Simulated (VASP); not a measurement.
# Zr7InO16 (a cell with a defect) (Cubic zirconia) in VASP: notebook

Runs on Zr7InO16 (a cell with a defect) (Cubic zirconia). Level: PBE. Tasks: single point.

All numbers are computed with VASP 6.6.1; they aren't measurements. Logs are shortened: lines on timing, memory, paths and dates and some standing lists are left out, and cuts for length are marked.

## 1. The structure

The cell holds a defect, 24 atoms: a = 7.170 Å, b = 7.170 Å, c = 7.170 Å, α = 60.00°, β = 60.00°, γ = 60.00°.

## 2. Single point, PBE

Input file INCAR:

```
SYSTEM = Zr7InO16
PREC = Accurate
ENCUT = 520
EDIFF = 1E-6
ISMEAR = -1
SIGMA = 0.01
LREAL = Auto
LASPH = .True.
NELM = 80
ALGO = Normal
ISIF = 2
LWAVE = .False.
LCHARG = .True.
GGA = PE
LELF = .True.
LVHAR = .True.
NELECT = 194.0
NBANDS = 114
```

Input file KPOINTS:

```
Automatic mesh
0
Gamma
  3 3 3
  0 0 0
```

Input file POSCAR:

```
Zr7InO16
1.0
    0.0000000000      5.0700000000      5.0700000000
    5.0700000000      0.0000000000      5.0700000000
    5.0700000000      5.0700000000      0.0000000000
In Zr O
1 7 16
Direct
    0.0000000000      0.0000000000      0.0000000000
    0.0000000000      0.0000000000      0.5000000000
    0.0000000000      0.5000000000      0.0000000000
    0.0000000000      0.5000000000      0.5000000000
    0.5000000000      0.0000000000      0.0000000000
    0.5000000000      0.0000000000      0.5000000000
    0.5000000000      0.5000000000      0.0000000000
    0.5000000000      0.5000000000      0.5000000000
    0.1280561327      0.1280561327      0.1280561327
    0.1280561327      0.1280561327      0.6158316019
    0.1280561327      0.6158316019      0.1280561327
    0.1284154185      0.6238615272      0.6238615272
    0.6158316019      0.1280561327      0.1280561327
    0.6238615272      0.1284154185      0.6238615272
    0.6238615272      0.6238615272      0.1284154185
    0.6238615272      0.6238615272      0.6238615272
    0.3761384728      0.3761384728      0.3761384728
    0.3761384728      0.3761384728      0.8715845815
    0.3761384728      0.8715845815      0.3761384728
    0.3841683981      0.8719438673      0.8719438673
    0.8715845815      0.3761384728      0.3761384728
    0.8719438673      0.3841683981      0.8719438673
    0.8719438673      0.8719438673      0.3841683981
    0.8719438673      0.8719438673      0.8719438673
```

Potentials or basis: VASP PAW PBE potentials, release 64 (In_d, Zr_sv, O).

On the command line:

```bash
$ cat potpaw_PBE.64/In_d/POTCAR potpaw_PBE.64/Zr_sv/POTCAR potpaw_PBE.64/O/POTCAR > POTCAR
$ mpirun -np 1 vasp_std > vasp.out
```

OUTCAR:

```text
SYSTEM = Zr7InO16
   PREC = Accurate
   ENCUT = 520
   EDIFF = 1E-6
   ISMEAR = -1
   LREAL = Auto
   LASPH = .True.
   NELM = 80
   ISIF = 2
   GGA = PE
   NELECT = 194.0

 ion  position               nearest neighbor table
   1  0.000  0.000  0.000-  10 2.25  11 2.25  13 2.25  20 2.25  22 2.25  23 2.25   9 2.25  24 2.25
                             5 3.59   2 3.59   3 3.59   2 3.59   4 3.59   6 3.59   3 3.59   4 3.59
   2  0.000  0.000  0.500-   9 2.18  24 2.18  23 2.18  10 2.18  19 2.20  21 2.20  12 2.20  14 2.20
                             6 3.59   1 3.59   4 3.59   1 3.59   3 3.59   5 3.59   3 3.59   4 3.59
   3  0.000  0.500  0.000-   9 2.18  24 2.18  22 2.18  11 2.18  18 2.20  21 2.20  12 2.20  15 2.20
                             7 3.59   1 3.59   4 3.59   2 3.59   4 3.59   8 3.59   1 3.59   2 3.59
   4  0.000  0.500  0.500-  10 2.18  11 2.18  22 2.18  23 2.18  16 2.20  17 2.20  12 2.20  21 2.20
                             8 3.59   2 3.59   3 3.59   1 3.59   3 3.59   7 3.59   1 3.59   2 3.59
   5  0.500  0.000  0.000-   9 2.18  24 2.18  20 2.18  13 2.18  18 2.20  19 2.20  14 2.20  15 2.20
                             7 3.59   1 3.59   6 3.59   2 3.59   6 3.59   8 3.59   3 3.59   7 3.59
   6  0.500  0.000  0.500-  10 2.18  13 2.18  20 2.18  23 2.18  16 2.20  17 2.20  14 2.20  19 2.20
                             8 3.59   2 3.59   5 3.59   1 3.59   5 3.59   7 3.59   4 3.59   7 3.59
   7  0.500  0.500  0.000-  11 2.18  13 2.18  20 2.18  22 2.18  16 2.20  17 2.20  15 2.20  18 2.20
                             8 3.59   3 3.59   5 3.59   4 3.59   6 3.59   8 3.59   1 3.59   5 3.59
   8  0.500  0.500  0.500-  12 2.18  14 2.18  19 2.18  21 2.18  15 2.18  18 2.18  17 2.18  16 2.18
                             7 3.59   4 3.59   6 3.59   3 3.59   5 3.59   7 3.59   2 3.59   5 3.59
   9  0.128  0.128  0.128-   2 2.18   3 2.18   5 2.18   1 2.25
  10  0.128  0.128  0.616-   4 2.18   6 2.18   2 2.18   1 2.25
  11  0.128  0.616  0.128-   4 2.18   7 2.18   3 2.18   1 2.25
  12  0.128  0.624  0.624-   8 2.18   3 2.20   2 2.20   4 2.20
  13  0.616  0.128  0.128-   6 2.18   7 2.18   5 2.18   1 2.25
  14  0.624  0.128  0.624-   8 2.18   5 2.20   2 2.20   6 2.20
[... 8 lines left out ...]
  23  0.872  0.872  0.384-   4 2.18   6 2.18   2 2.18   1 2.25
  24  0.872  0.872  0.872-   2 2.18   3 2.18   5 2.18   1 2.25

  LATTYP: Found a face centered cubic cell.
 ALAT       =    10.1400000000

  Lattice vectors:

 A1 = (   0.0000000000,   5.0700000000,   5.0700000000)
 A2 = (   5.0700000000,   0.0000000000,   5.0700000000)
 A3 = (   5.0700000000,   5.0700000000,   0.0000000000)

Analysis of symmetry for initial positions (statically):
=====================================================================
 Subroutine PRICEL returns:
 Original cell was already a primitive cell.

 Routine SETGRP: Setting up the symmetry group for a
 face centered cubic supercell.

 Subroutine GETGRP returns: Found 48 space group operations
 (whereof 48 operations were pure point group operations)
 out of a pool of 48 trial point group operations.

The static configuration has the point symmetry O_h .

Analysis of symmetry for dynamics (positions and initial velocities):
=====================================================================
 Subroutine PRICEL returns:
 Original cell was already a primitive cell.

 Routine SETGRP: Setting up the symmetry group for a
 face centered cubic supercell.

 Subroutine GETGRP returns: Found 48 space group operations
 (whereof 48 operations were pure point group operations)
 out of a pool of 48 trial point group operations.

The dynamic configuration has the point symmetry O_h .

 Subroutine INISYM returns: Found 48 space group operations
 (whereof 48 operations are pure point group operations),
 and found     1 'primitive' translations

----------------------------------------------------------------------------------------

                                     Primitive cell

  volume of cell :     260.6477

  direct lattice vectors                    reciprocal lattice vectors
     0.000000000  5.070000000  5.070000000    -0.098619329  0.098619329  0.098619329
     5.070000000  0.000000000  5.070000000     0.098619329 -0.098619329  0.098619329
     5.070000000  5.070000000  0.000000000     0.098619329  0.098619329 -0.098619329

  length of vectors
     7.170062761  7.170062761  7.170062761     0.170813689  0.170813689  0.170813689

  position of ions in fractional coordinates (direct lattice)
     0.000000000  0.000000000  0.000000000
     0.000000000  0.000000000  0.500000000
     0.000000000  0.500000000  0.000000000
     0.000000000  0.500000000  0.500000000
     0.500000000  0.000000000  0.000000000
     0.500000000  0.000000000  0.500000000
[... 16 lines left out ...]
     0.871943867  0.871943867  0.384168398
     0.871943867  0.871943867  0.871943867

  ion indices of the primitive-cell ions
   primitive index   ion index
                 1           1
                 2           2
                 3           3
                 4           4
                 5           5
                 6           6
[... 16 lines left out ...]
                23          23
                24          24

----------------------------------------------------------------------------------------

 KPOINTS: Automatic mesh

Automatic generation of k-mesh.
 Grid dimensions read from file:
 generate k-points for:    3    3    3

 Generating k-lattice:

  Cartesian coordinates                     Fractional coordinates (reciprocal lattice)
    -0.032873110  0.032873110  0.032873110     0.333333333  0.000000000  0.000000000
     0.032873110 -0.032873110  0.032873110     0.000000000  0.333333333  0.000000000
     0.032873110  0.032873110 -0.032873110     0.000000000  0.000000000  0.333333333

  Length of vectors
     0.056937896  0.056937896  0.056937896

  Shift w.r.t. Gamma in fractional coordinates (k-lattice)
     0.000000000  0.000000000  0.000000000

 Subroutine IBZKPT returns following result:
 ===========================================

 Found      4 irreducible k-points:

 Following reciprocal coordinates:
            Coordinates               Weight
  0.000000  0.000000  0.000000      1.000000
  0.333333  0.000000  0.000000      8.000000
  0.333333  0.333333  0.000000      6.000000
 -0.333333  0.333333  0.000000     12.000000
   k-points           NKPTS =      4   k-points in BZ     NKDIM =      4   number of bands    NBANDS=    114
   number of dos      NEDOS =    301   number of ions     NIONS =     24
   total plane-waves  NPLWV = 157464
   dimension x,y,z NGX =    54 NGY =   54 NGZ =   54
   dimension x,y,z NGXF=   108 NGYF=  108 NGZF=  108
   ions per type =               1   7  16
   NGX,Y,Z   is equivalent  to a cutoff of  12.52, 12.52, 12.52 a.u.
   NGXF,Y,Z  is equivalent  to a cutoff of  25.04, 25.04, 25.04 a.u.
 SYSTEM =  Zr7InO16
   PREC   = accura    normal or accurate (medium, high low for compatibility)
   ISTART =      0    job   : 0-new  1-cont  2-samecut
   ICHARG =      2    charge: 1-file 2-atom 10-const
   ISPIN  =      1    spin polarized calculation?
   LNONCOLLINEAR =      F non collinear calculations
   LSORBIT =      F    spin-orbit coupling
   LASPH  =      T    aspherical Exc in radial PAW
   ENCUT  =  520.0 eV  38.22 Ry    6.18 a.u.  13.33 13.33 13.33*2*pi/ulx,y,z
   NELM   =     80;   NELMIN=  2; NELMDL= -5     # of ELM steps
   EDIFF  = 0.1E-05   stopping-criterion for ELM
   LREAL  =      T    real-space projection
   EDIFFG = 0.1E-04   stopping-criterion for IOM
   NSW    =      0    number of steps for IOM
   IBRION =     -1    ionic relax: 0-MD 1-quasi-New 2-CG
   NFREE  =      0    steps in history (QN), initial steepest desc. (CG)
   ISIF   =      2    stress and relaxation
   ISYM   =      2    0-nonsym 1-usesym 2-fastsym
   POTIM  = 0.5000    time-step for ionic-motion
   TEBEG  =    0.0;   TEEND  =   0.0 temperature during run
   PSTRESS=    0.0 pullay stress
   NELECT =     194.0000    total number of electrons
   NUPDOWN=      -1.0000    fix difference up-down
   EMIN   =  10.00;   EMAX   =-10.00  energy-range for DOS
   EFERMI =   0.00;   METHOD = LEGACY
   ISMEAR =    -1;   SIGMA  =   0.01  broadening in eV -4-tet -1-fermi 0-gaus
   EFERMI_NEDOS =   21; number of points for ismear=-14 and -15
   IALGO  =     38    algorithm
   IMIX   =      4    mixing-type and parameters
     AMIX     =   0.40;   BMIX     =  1.00
     AMIX_MAG =   1.60;   BMIX_MAG =  1.00
  volume/ion in A,a.u.               =      10.86        73.29
  Fermi-wavevector in a.u.,A,eV,Ry     =   1.483625  2.803645 29.948367  2.201143
  Thomas-Fermi vector in A             =   2.597263
   LORBIT       =      0    0 simple, 1 ext, 2 COOP (PROOUT), +10 PAW based schemes
   GGA     = PE    functional components
[... 5 lines left out ...]
 non-spin polarized calculation
  energy-cutoff  :      520.00
  volume of cell :      260.65
 maximum number of plane-waves:      7036
 NGX is ok and might be reduce to    54
   NGX = 27   NGY = 27   NGZ = 27

 number of electron     193.9999978 magnetization

 Free energy of the ion-electron system (eV)
  ---------------------------------------------------
  ext. energy  EPLUGINS =         0.00000000
  ---------------------------------------------------
  free energy    TOTEN  =      -207.35860848 eV

  energy without entropy =     -207.35860848  energy(sigma->0) =     -207.35860848

 E-fermi :   7.8063     XC(G=0): -11.8773

 val. band max:        7.4319501785   @ k =   0.0000   0.0000   0.0000
 cond. band min:      10.0683487484   @ k =   0.0000   0.0000   0.0000
 fundamental gap:      2.6363985699
 Fermi energy:         7.8063175611

 k-point     1 :       0.0000    0.0000    0.0000
  band No.  band energies     occupation
      1     -40.7158      2.00000
      2     -40.6781      2.00000
      3     -40.6781      2.00000
      4     -40.6781      2.00000
      5     -40.6613      2.00000
      6     -40.6613      2.00000
[... 101 lines left out ...]
    108      11.5437      0.00000
    109      11.8134      0.00000

 k-point     2 :       0.3333    0.0000    0.0000
  band No.  band energies     occupation
      1     -40.7059      2.00000
      2     -40.6869      2.00000
      3     -40.6739      2.00000
      4     -40.6739      2.00000
      5     -40.6656      2.00000
      6     -40.6656      2.00000
[... 101 lines left out ...]
    108      11.6298      0.00000
    109      11.7941      0.00000

 k-point     3 :       0.3333    0.3333    0.0000
  band No.  band energies     occupation
      1     -40.7030      2.00000
      2     -40.6782      2.00000
      3     -40.6782      2.00000
      4     -40.6782      2.00000
      5     -40.6727      2.00000
      6     -40.6613      2.00000
[... 101 lines left out ...]
    108      11.8420      0.00000
    109      11.8612      0.00000

 k-point     4 :      -0.3333    0.3333    0.0000
  band No.  band energies     occupation
      1     -40.6933      2.00000
      2     -40.6909      2.00000
      3     -40.6792      2.00000
      4     -40.6740      2.00000
      5     -40.6683      2.00000
      6     -40.6655      2.00000
[... 101 lines left out ...]
    108      11.7709      0.00000
    109      11.7806      0.00000
 [bands above 109 left out]

------------------------ aborting loop because EDIFF is reached ----------------------------------------

  FORCE on cell =-STRESS in cart. coord.  units (eV):
  Direction    XX          YY          ZZ          XY          YZ          ZX
  --------------------------------------------------------------------------------------
  -------------------------------------------------------------------------------------
  Total       28.1635732     28.1635732     28.1635732      0.0000000      0.0000000      0.0000000
  in kB      173.1188915    173.1188915    173.1188915      0.0000000      0.0000000      0.0000000
  external PRESSURE =     173.1188915 kB  Pullay stress =       0.0000000 kB

 VOLUME and BASIS-vectors are now :
 -----------------------------------------------------------------------------
  energy-cutoff  :      520.00
  volume of cell :      260.65
      direct lattice vectors                 reciprocal lattice vectors
     0.000000000  5.070000000  5.070000000    -0.098619329  0.098619329  0.098619329
     5.070000000  0.000000000  5.070000000     0.098619329 -0.098619329  0.098619329
     5.070000000  5.070000000  0.000000000     0.098619329  0.098619329 -0.098619329

 POSITION                                       TOTAL-FORCE (eV/Angst)
 -----------------------------------------------------------------------------------
      0.00000      0.00000      0.00000         0.000000     -0.000000      0.000000
      2.53500      2.53500      0.00000         0.000000     -0.000000      0.000000
      2.53500      0.00000      2.53500         0.000000     -0.000000      0.000000
      5.07000      2.53500      2.53500         0.000000     -0.000000      0.000000
      0.00000      2.53500      2.53500         0.000000     -0.000000      0.000000
      2.53500      5.07000      2.53500         0.000000     -0.000000      0.000000
[... 16 lines left out ...]
      6.36849      6.36849      8.84151         0.010225      0.010225     -0.010225
      8.84151      8.84151      8.84151        -0.010225     -0.010225     -0.010225
 -----------------------------------------------------------------------------------
    total drift:                               -0.000000     -0.000000      0.000000

  FREE ENERGIE OF THE ION-ELECTRON SYSTEM (eV)
  ---------------------------------------------------
  free  energy   TOTEN  =      -207.3586084769 eV

  energy  without entropy=     -207.3586084769  energy(sigma->0) =     -207.35860848
```

Wall time 5 min (1 thread of Intel Xeon Platinum 8375C at 2.90GHz (Ice Lake), shared host); peak memory 0.43 GiB.

Results:

```yaml
Free_energy: -207.3586 eV
Largest_force: 0.045 eV/Å
Band_gap_on_the_k_mesh: 2.64 eV, direct
```

Forces on the atoms (eV/Å):
```
In   0.000  0.000  0.000
Zr   0.000  0.000  0.000
Zr   0.000  0.000  0.000
Zr   0.000  0.000  0.000
Zr   0.000  0.000  0.000
Zr   0.000  0.000  0.000
Zr   0.000  0.000  0.000
Zr   0.000  0.000  0.000
O    0.010  0.010  0.010
O   -0.010 -0.010  0.010
O   -0.010  0.010 -0.010
O    0.026 -0.026 -0.026
O    0.010 -0.010 -0.010
O   -0.026  0.026 -0.026
O   -0.026 -0.026  0.026
O    0.026  0.026  0.026
O   -0.026 -0.026 -0.026
O    0.026  0.026 -0.026
O    0.026 -0.026  0.026
O   -0.010  0.010  0.010
O   -0.026  0.026  0.026
O    0.010 -0.010  0.010
O    0.010  0.010 -0.010
O   -0.010 -0.010 -0.010
```

Levels at points of the mesh, in eV from the valence-band top:
| k point | band 93 | band 94 | band 95 | band 96 | band 97 | band 98 | band 99 | band 100 | band 101 | band 102 |
| --- | --- | --- | --- | --- | --- | --- | --- | --- | --- | --- |
| (0.00, 0.00, 0.00) | -0.64 | -0.64 | -0.11 | -0.11 | 0.00 | 2.64 | 3.36 | 3.36 | 3.73 | 3.73 |

Caveat: the cell carries a net charge on a neutralising background, which shifts energy and pressure; the cell is charged against a uniform background, so pressure and absolute levels hang on convention; spin-orbit coupling is left out, which moves the levels of the heavy elements. A hybrid or GW would open this gap; PBE tends to underestimate it.

(Part 1 of 2 ends here.)
